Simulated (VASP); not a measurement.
# Ir3Rh (Pm-3m) in VASP: further runs

The runs below take Ir3Rh through single point, relaxation of cell and atoms, with PBEsol.

Program: VASP 6.6.1. These are calculated values, not measurements. Logs are shortened: lines on timing, memory, paths and dates and some standing lists are left out, and cuts for length are marked.

### 1 The cell of the first run

Symmetry: Pm-3m, No. 221, cubic system. Conventional cell: a = 3.817 Å, b = 3.817 Å, c = 3.817 Å, α = 90.00°, β = 90.00°, γ = 90.00°. Within 3.6 Å of Ir (site symmetry 4/mmm) lie 8 Ir at 2.70 Å and 4 Rh at 2.70 Å. Within 3.6 Å of Rh (site symmetry m-3m) lie 12 Ir at 2.70 Å.

### 2 Single point, PBEsol

INCAR reads:

```
PREC = Accurate ; ENCUT = 520
EDIFF = 1E-7 ; ISMEAR = 0
SIGMA = 0.05 ; LREAL = F
LASPH = T ; NELM = 80
ALGO = Normal ; ISIF = 2
LWAVE = F ; LCHARG = F
GGA = PS ; NBANDS = 29
```

KPOINTS reads:

```
regular mesh
0
Gamma
  12 12 12
```

POSCAR reads:

```
Ir3Rh
1.0
    3.8167065472      0.0000000000      0.0000000000
    0.0000000000      3.8167065472      0.0000000000
    0.0000000000      0.0000000000      3.8167065472
Ir Rh
3 1
Direct
    0.5000000000      0.0000000000      0.5000000000
    0.0000000000      0.5000000000      0.5000000000
    0.5000000000      0.5000000000      0.0000000000
    0.0000000000      0.0000000000      0.0000000000
```

Potentials or basis: VASP PAW PBE potentials, release 64 (Ir, Rh_pv).

Started as:

```
$ cat potpaw_PBE.64/Ir/POTCAR potpaw_PBE.64/Rh_pv/POTCAR > POTCAR
$ mpirun -np 1 vasp_std > vasp.out
```

OUTCAR:

```text
PREC = Accurate
   ENCUT = 520
   EDIFF = 1E-7
   ISMEAR = 0
   LREAL = F
   LASPH = T
   NELM = 80
   ISIF = 2
   GGA = PS

 ion  position               nearest neighbor table
   1  0.500  0.000  0.500-   2 2.70   3 2.70   4 2.70   3 2.70   4 2.70   2 2.70   3 2.70   3 2.70
                             2 2.70   4 2.70   4 2.70   2 2.70
   2  0.000  0.500  0.500-   1 2.70   3 2.70   4 2.70   3 2.70   4 2.70   1 2.70   4 2.70   4 2.70
                             1 2.70   3 2.70   3 2.70   1 2.70
   3  0.500  0.500  0.000-   1 2.70   2 2.70   4 2.70   1 2.70   2 2.70   1 2.70   4 2.70   1 2.70
                             2 2.70   4 2.70   2 2.70   4 2.70
   4  0.000  0.000  0.000-   1 2.70   2 2.70   3 2.70   1 2.70   2 2.70   2 2.70   3 2.70   2 2.70
                             1 2.70   3 2.70   1 2.70   3 2.70

  LATTYP: Found a simple cubic cell.
 ALAT       =     3.8167065472

  Lattice vectors:

 A1 = (   3.8167065472,   0.0000000000,   0.0000000000)
 A2 = (   0.0000000000,   3.8167065472,   0.0000000000)
 A3 = (   0.0000000000,   0.0000000000,   3.8167065472)

Analysis of symmetry for initial positions (statically):
=====================================================================
 Subroutine PRICEL returns:
 Original cell was already a primitive cell.

 Routine SETGRP: Setting up the symmetry group for a
 simple cubic supercell.

 Subroutine GETGRP returns: Found 48 space group operations
 (whereof 48 operations were pure point group operations)
 out of a pool of 48 trial point group operations.

The static configuration has the point symmetry O_h .

Analysis of symmetry for dynamics (positions and initial velocities):
=====================================================================
 Subroutine PRICEL returns:
 Original cell was already a primitive cell.

 Routine SETGRP: Setting up the symmetry group for a
 simple cubic supercell.

 Subroutine GETGRP returns: Found 48 space group operations
 (whereof 48 operations were pure point group operations)
 out of a pool of 48 trial point group operations.

The dynamic configuration has the point symmetry O_h .

 Subroutine INISYM returns: Found 48 space group operations
 (whereof 48 operations are pure point group operations),
 and found     1 'primitive' translations

----------------------------------------------------------------------------------------

                                     Primitive cell

[... 88 lines left out ...]
   ISPIN  =      1    spin polarized calculation?
   LNONCOLLINEAR =      F non collinear calculations
   LSORBIT =      F    spin-orbit coupling
   LASPH  =      T    aspherical Exc in radial PAW
   ENCUT  =  520.0 eV  38.22 Ry    6.18 a.u.   7.10  7.10  7.10*2*pi/ulx,y,z
   NELM   =     80;   NELMIN=  2; NELMDL= -5     # of ELM steps
   EDIFF  = 0.1E-06   stopping-criterion for ELM
   LREAL  =      F    real-space projection
   EDIFFG = 0.1E-05   stopping-criterion for IOM
   NSW    =      0    number of steps for IOM
   IBRION =     -1    ionic relax: 0-MD 1-quasi-New 2-CG
   NFREE  =      0    steps in history (QN), initial steepest desc. (CG)
   ISIF   =      2    stress and relaxation
   ISYM   =      2    0-nonsym 1-usesym 2-fastsym
   POTIM  = 0.5000    time-step for ionic-motion
   TEBEG  =    0.0;   TEEND  =   0.0 temperature during run
   PSTRESS=    0.0 pullay stress
   NELECT =      42.0000    total number of electrons
   NUPDOWN=      -1.0000    fix difference up-down
   EMIN   =  10.00;   EMAX   =-10.00  energy-range for DOS
   EFERMI =   0.00;   METHOD = LEGACY
   ISMEAR =     0;   SIGMA  =   0.05  broadening in eV -4-tet -1-fermi 0-gaus
   EFERMI_NEDOS =   21; number of points for ismear=-14 and -15
   IALGO  =     38    algorithm
   IMIX   =      4    mixing-type and parameters
     AMIX     =   0.40;   BMIX     =  1.00
     AMIX_MAG =   1.60;   BMIX_MAG =  1.00
  volume/ion in A,a.u.               =      13.90        93.80
  Fermi-wavevector in a.u.,A,eV,Ry     =   1.490971  2.817526 30.245671  2.222994
  Thomas-Fermi vector in A             =   2.603685
   LORBIT       =      0    0 simple, 1 ext, 2 COOP (PROOUT), +10 PAW based schemes
   GGA     = PS    functional components
   LHFCALC =     F    Hartree Fock is set to
   AEXX    =    0.0000 exact exchange contribution
   IVDW    =     0    specifies the selected vdW correction
   LEPSILON=     F    determine dielectric tensor
   LRPA    =     F    only Hartree local field effects (RPA)
 non-spin polarized calculation
 Gauss-broadening in eV      SIGMA  =   0.05
  energy-cutoff  :      520.00
  volume of cell :       55.60
 maximum number of plane-waves:      1518
   NGX = 15   NGY = 15   NGZ = 15

 number of electron      42.0000005 magnetization

 Free energy of the ion-electron system (eV)
  ---------------------------------------------------
  ext. energy  EPLUGINS =         0.00000000
  ---------------------------------------------------
  free energy    TOTEN  =       -37.65251555 eV

  energy without entropy =      -37.64677311  energy(sigma->0) =      -37.64964433

 E-fermi :  10.8005     XC(G=0): -14.1973

 val. band max:       10.7913461841   @ k =   0.5000   0.0833   0.0000
 cond. band min:      10.8009375475   @ k =   0.3333   0.3333   0.0000
 fundamental gap:      0.0095913634
 Fermi energy:        10.8004880112

 k-point     1 :       0.0000    0.0000    0.0000
  band No.  band energies     occupation
      1     -36.2867      2.00000
      2     -36.2867      2.00000
      3     -36.2867      2.00000
      4       0.1738      2.00000
      5       3.0476      2.00000
      6       3.2032      2.00000
[... 757 lines left out ...]
     28      21.8676      0.00000
     29      21.9350      0.00000

 [... further k-points ...]
[... 5 lines left out ...]
  --------------------------------------------------------------------------------------
  -------------------------------------------------------------------------------------
  Total        0.2457340      0.2457340      0.2457340      0.0000000      0.0000000     -0.0000000
  in kB        7.0812427      7.0812427      7.0812427      0.0000000      0.0000000     -0.0000000
  external PRESSURE =       7.0812427 kB  Pullay stress =       0.0000000 kB

 VOLUME and BASIS-vectors are now :
 -----------------------------------------------------------------------------
  energy-cutoff  :      520.00
  volume of cell :       55.60
      direct lattice vectors                 reciprocal lattice vectors
     3.816706547  0.000000000  0.000000000     0.262005996  0.000000000  0.000000000
     0.000000000  3.816706547  0.000000000     0.000000000  0.262005996  0.000000000
     0.000000000  0.000000000  3.816706547     0.000000000  0.000000000  0.262005996

 POSITION                                       TOTAL-FORCE (eV/Angst)
 -----------------------------------------------------------------------------------
      1.90835      0.00000      1.90835         0.000000      0.000000      0.000000
      0.00000      1.90835      1.90835         0.000000      0.000000      0.000000
      1.90835      1.90835      0.00000         0.000000      0.000000      0.000000
      0.00000      0.00000      0.00000         0.000000      0.000000      0.000000
 -----------------------------------------------------------------------------------
    total drift:                               -0.000000      0.000000      0.000000

  FREE ENERGIE OF THE ION-ELECTRON SYSTEM (eV)
  ---------------------------------------------------
  free  energy   TOTEN  =       -37.6525155495 eV

  energy  without entropy=      -37.6467731136  energy(sigma->0) =      -37.64964433
```

stdout:

```text
POSCAR found type information on POSCAR IrRh
 POSCAR found :  2 types and       4 ions
 scaLAPACK will be used
 -----------------------------------------------------------------------------
|                                                                             |
|                                                                             |
|     You enforced a specific xc type in the INCAR file but a different       |
|     I HOPE YOU KNOW WHAT YOU ARE DOING!                                     |
|                                                                             |
 -----------------------------------------------------------------------------

 LDA part: xc-table for (Slater+PW92), standard interpolation
 POSCAR, INCAR and KPOINTS ok, starting setup
 FFT: planning ... GRIDC
 FFT: planning ... GRID_SOFT
 FFT: planning ... GRID
 WAVECAR not read
 entering main loop
```

Run time: 98 s. Hardware: 1 thread of Intel Xeon Platinum 8375C at 2.90GHz (Ice Lake), shared host; peak memory 0.25 GiB.

Results:

| Quantity | Value |
| --- | --- |
| Free energy | -37.6525 eV |
| Pressure | 0.7 GPa |
| Band gap on the k mesh | zero (bands 21 and 22 overlap by 2.35 eV) |

Caveat: the PAW data sets were made with another functional, which shifts forces and pressure a little; spin-orbit coupling is left out, which moves the levels of the heavy elements.

### 3 Relaxation of cell and atoms, PBEsol

This run uses another cell than the first one, of 14.16 Å³/atom.

INCAR reads:

```
  PREC = Accurate
  ENCUT = 600
  EDIFF = 1E-6
  ISMEAR = 0
  SIGMA = 0.05
  LREAL = False
  LASPH = True
  NELM = 80
  ALGO = Normal
  ISIF = 3
  LWAVE = False
  LCHARG = False
  GGA = PS
  IBRION = 2
  NSW = 50
  EDIFFG = -0.01
```

KPOINTS is that of step 2.

POSCAR reads:

```
Ir3Rh
1.0
    3.8403400000      0.0000000000      0.0000000000
    0.0000000000      3.8403400000      0.0000000000
    0.0000000000      0.0000000000      3.8403400000
Ir Rh
3 1
Direct
    0.5000000000      0.0000000000      0.5000000000
    0.0000000000      0.5000000000      0.5000000000
    0.5000000000      0.5000000000      0.0000000000
    0.0000000000      0.0000000000      0.0000000000
```

Potentials or basis: VASP PAW PBE potentials, release 64 (Ir, Rh_pv).

Started as:

```
$ cat potpaw_PBE.64/Ir/POTCAR potpaw_PBE.64/Rh_pv/POTCAR > POTCAR
$ mpirun -np 1 vasp_std > vasp.out
```

Run time: 4.7 min. Hardware: 1 thread of Intel Xeon Platinum 8375C at 2.90GHz (Ice Lake), shared host; peak memory 0.28 GiB.

The run converged. Its results:

* Free energy: -37.6535 eV
* Relaxed volume: 13.93 Å³/atom
* Relaxed cell: a = 3.819 Å, b = 3.819 Å, c = 3.819 Å, α = 90.00°, β = 90.00°, γ = 90.00°
* Space group after relaxing (to 0.1 Å): Pm-3m (No. 221)
* Energy gained by relaxing: 4.3 meV/atom
* Ionic steps: 4
* Pressure after relaxing: 0.0 GPa
* Band gap on the k mesh: zero (bands 21 and 22 overlap by 2.34 eV)

Step by step:
| step | energy change (eV) | largest force (eV/Å) | pressure (GPa) | volume (Å³) |
| --- | --- | --- | --- | --- |
| 1 | 0.0000 | 0.0000 | -5.82 | 56.64 |
| 2 | 0.2174 | 0.0000 | 25.11 | 52.53 |
| 3 | -0.0171 | 0.0000 | -0.13 | 55.73 |
| 4 | -0.0171 | 0.0000 | -0.01 | 55.71 |

Final structure:
```
Ir Rh
1.0
     3.81933    0.00000    0.00000
     0.00000    3.81933    0.00000
     0.00000    0.00000    3.81933
Ir Rh
3 1
Direct
  0.50000 0.00000 0.50000
  0.00000 0.50000 0.50000
  0.50000 0.50000 0.00000
  0.00000 0.00000 0.00000
```

Levels at points of the mesh, in eV from the Fermi level:
| k point | band 18 | band 19 | band 20 | band 21 | band 22 | band 23 | band 24 | band 25 |
| --- | --- | --- | --- | --- | --- | --- | --- | --- |
| (0.00, 0.00, 0.00) | 1.04 | 1.04 | 1.04 | 1.09 | 1.67 | 1.67 | 1.67 | 2.02 |
| (0.50, 0.00, 0.00) | -1.72 | -1.72 | -1.71 | -1.62 | -0.45 | -0.07 | 1.04 | 1.68 |
| (0.50, 0.50, 0.00) | -2.31 | -2.29 | -1.47 | -1.47 | -1.25 | -1.15 | 2.27 | 3.06 |
| (0.50, 0.50, 0.50) | -0.41 | -0.41 | 0.60 | 0.60 | 0.60 | 0.69 | 0.69 | 1.09 |

Caveat: the PAW data sets were made with another functional, which shifts forces and pressure a little; spin-orbit coupling is left out, which moves the levels of the heavy elements.
